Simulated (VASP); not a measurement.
# ScCu (P4mm) in VASP: notebook, part 2 of 3

VASP 6.6.1. The steps go on from the part before.

### Step 5. Single point, PBEsol (all Sc atoms moved +0.025 Å, as atom 1 along Cartesian [0 0 1])

File INCAR:

```
PREC     = Accurate       # precision mode
ENCUT    = 520            # plane-wave cutoff, eV
EDIFF    = 1E-6           # SCF threshold, eV
ISMEAR   = 0              # smearing method
SIGMA    = 0.15           # smearing width, eV
LREAL    = F              # projectors in reciprocal space
LASPH    = T              # aspherical terms in the spheres
NELM     = 100            # most SCF steps
ALGO     = Fast           # electronic algorithm
ISIF     = 2              # what is computed and relaxed
LWAVE    = F              # write WAVECAR
LCHARG   = T              # write CHGCAR
GGA      = PS             # functional
LELF     = T              # ELF
LVHAR    = T            
NBANDS   = 18             # bands
```

File KPOINTS:

```
Automatic mesh
0
Gamma
  14 14 14
```

File POSCAR:

```
ScCu
1.0
    3.2560000000      0.0000000000      0.0000000000
    0.0000000000      3.2560000000      0.0000000000
    0.0000000000      0.0000000000      3.2560000000
Sc Cu
1 1
Direct
    0.5000000000      0.5000000000      0.5076781327
    0.0000000000      0.0000000000      0.0000000000
```

Potentials or basis: VASP PAW PBE potentials, release 64 (Sc_sv, Cu).

Command:

```console
$ cat potpaw_PBE.64/Sc_sv/POTCAR potpaw_PBE.64/Cu/POTCAR > POTCAR
$ mpirun -np 1 vasp_std > vasp.out
```

OUTCAR:

```text
PREC = Accurate
   ENCUT = 520
   EDIFF = 1E-6
   ISMEAR = 0
   LREAL = F
   LASPH = T
   NELM = 100
   ISIF = 2
   GGA = PS

 ion  position               nearest neighbor table
   1  0.500  0.500  0.508-   2 2.81   2 2.81   2 2.81   2 2.81   2 2.83   2 2.83   2 2.83   2 2.83

   2  0.000  0.000  0.000-   1 2.81   1 2.81   1 2.81   1 2.81   1 2.83   1 2.83   1 2.83   1 2.83

  LATTYP: Found a simple cubic cell.
 ALAT       =     3.2560000000

  Lattice vectors:

 A1 = (   3.2560000000,   0.0000000000,   0.0000000000)
 A2 = (   0.0000000000,   3.2560000000,   0.0000000000)
 A3 = (   0.0000000000,   0.0000000000,   3.2560000000)

Analysis of symmetry for initial positions (statically):
=====================================================================
 Subroutine PRICEL returns:
 Original cell was already a primitive cell.

 Routine SETGRP: Setting up the symmetry group for a
 simple cubic supercell.

 Subroutine GETGRP returns: Found  8 space group operations
 (whereof  8 operations were pure point group operations)
 out of a pool of 48 trial point group operations.

The static configuration has the point symmetry C_4v.

Analysis of symmetry for dynamics (positions and initial velocities):
=====================================================================
 Subroutine PRICEL returns:
 Original cell was already a primitive cell.

 Routine SETGRP: Setting up the symmetry group for a
 simple cubic supercell.

 Subroutine GETGRP returns: Found  8 space group operations
 (whereof  8 operations were pure point group operations)
 out of a pool of 48 trial point group operations.

The dynamic configuration has the point symmetry C_4v.

 Subroutine INISYM returns: Found  8 space group operations
 (whereof  8 operations are pure point group operations),
 and found     1 'primitive' translations

[... 111 lines left out ...]
   IALGO  =     68    algorithm
   IMIX   =      4    mixing-type and parameters
     AMIX     =   0.40;   BMIX     =  1.00
     AMIX_MAG =   1.60;   BMIX_MAG =  1.00
  volume/ion in A,a.u.               =      17.26       116.47
  Fermi-wavevector in a.u.,A,eV,Ry     =   1.408850  2.662340 27.005625  1.984857
  Thomas-Fermi vector in A             =   2.530966
   LORBIT       =      0    0 simple, 1 ext, 2 COOP (PROOUT), +10 PAW based schemes
   GGA     = PS    functional components
   LHFCALC =     F    Hartree Fock is set to
   AEXX    =    0.0000 exact exchange contribution
   IVDW    =     0    specifies the selected vdW correction
   LEPSILON=     F    determine dielectric tensor
   LRPA    =     F    only Hartree local field effects (RPA)
 non-spin polarized calculation
 RMM-DIIS sequential band-by-band and
 Gauss-broadening in eV      SIGMA  =   0.15
  energy-cutoff  :      520.00
  volume of cell :       34.52
 maximum number of plane-waves:       952
   NGX = 13   NGY = 13   NGZ = 13

 number of electron      21.9999975 magnetization

 Free energy of the ion-electron system (eV)
  ---------------------------------------------------
  ext. energy  EPLUGINS =         0.00000000
  ---------------------------------------------------
  free energy    TOTEN  =       -11.43134402 eV

  energy without entropy =      -11.41655458  energy(sigma->0) =      -11.42394930

 E-fermi :   5.3533     XC(G=0): -11.2588

 val. band max:        5.3502974809   @ k =   0.2857   0.1429   0.1429
 cond. band min:       5.3589416667   @ k =   0.2857   0.2143   0.0714
 fundamental gap:      0.0086441859
 Fermi energy:         5.3532791653

 k-point     1 :       0.0000    0.0000    0.0000
  band No.  band energies     occupation
      1     -44.1125      2.00000
      2     -22.7189      2.00000
      3     -22.7189      2.00000
      4     -22.7189      2.00000
      5      -1.7186      2.00000
      6       1.5428      2.00000
[... 481 lines left out ...]
      5      -0.3888      2.00000
      6       1.7921      2.00000
[... 10 lines left out ...]
     17      14.0882      0.00000
     18      14.8007      0.00000

 [... further k-points ...]

------------------------ aborting loop because EDIFF is reached ----------------------------------------

  FORCE on cell =-STRESS in cart. coord.  units (eV):
  Direction    XX          YY          ZZ          XY          YZ          ZX
  --------------------------------------------------------------------------------------
  -------------------------------------------------------------------------------------
  Total       -0.7502163     -0.7502163     -0.7513789      0.0000000     -0.0000000     -0.0000000
  in kB      -34.8212111    -34.8212111    -34.8751744      0.0000000     -0.0000000     -0.0000000
  external PRESSURE =     -34.8391989 kB  Pullay stress =       0.0000000 kB

 VOLUME and BASIS-vectors are now :
 -----------------------------------------------------------------------------
  energy-cutoff  :      520.00
  volume of cell :       34.52
      direct lattice vectors                 reciprocal lattice vectors
     3.256000000  0.000000000  0.000000000     0.307125307  0.000000000  0.000000000
     0.000000000  3.256000000  0.000000000     0.000000000  0.307125307  0.000000000
     0.000000000  0.000000000  3.256000000     0.000000000  0.000000000  0.307125307

 POSITION                                       TOTAL-FORCE (eV/Angst)
 -----------------------------------------------------------------------------------
      1.62800      1.62800      1.65300         0.000000     -0.000000     -0.077448
      0.00000      0.00000      0.00000         0.000000      0.000000      0.077448
 -----------------------------------------------------------------------------------
    total drift:                                0.000000     -0.000000      0.000423

  FREE ENERGIE OF THE ION-ELECTRON SYSTEM (eV)
  ---------------------------------------------------
  free  energy   TOTEN  =       -11.4313440177 eV

  energy  without entropy=      -11.4165545836  energy(sigma->0) =      -11.42394930
```

stdout:

```text
POSCAR found type information on POSCAR ScCu
 POSCAR found :  2 types and       2 ions
 scaLAPACK will be used
 -----------------------------------------------------------------------------
|                                                                             |
|                                                                             |
|     You enforced a specific xc type in the INCAR file but a different       |
|     I HOPE YOU KNOW WHAT YOU ARE DOING!                                     |
|                                                                             |
 -----------------------------------------------------------------------------

 LDA part: xc-table for (Slater+PW92), standard interpolation
 POSCAR, INCAR and KPOINTS ok, starting setup
 FFT: planning ... GRIDC
 FFT: planning ... GRID_SOFT
 FFT: planning ... GRID
 WAVECAR not read
 entering main loop
```

Wall time 47 s (1 thread of Intel Xeon 6975P-C (Granite Rapids), shared host); peak memory 0.28 GiB.

What came out:

```yaml
Free_energy: -11.4313 eV
Pressure: -3.5 GPa
Largest_force: 0.077 eV/Å
Band_gap_on_the_k_mesh: zero (bands 11 and 12 overlap by 1.95 eV)
```

Forces on the atoms (eV/Å):
```
Sc   0.000  0.000 -0.077
Cu   0.000  0.000  0.077
```

Caveat: the cell differs from its parent crystal (all Sc atoms moved +0.025 Å, as atom 1 along Cartesian [0 0 1]); the cell stands under tension; the PAW data sets were made with another functional, which shifts forces and pressure a little.

(Continued in part 3 of 3.)
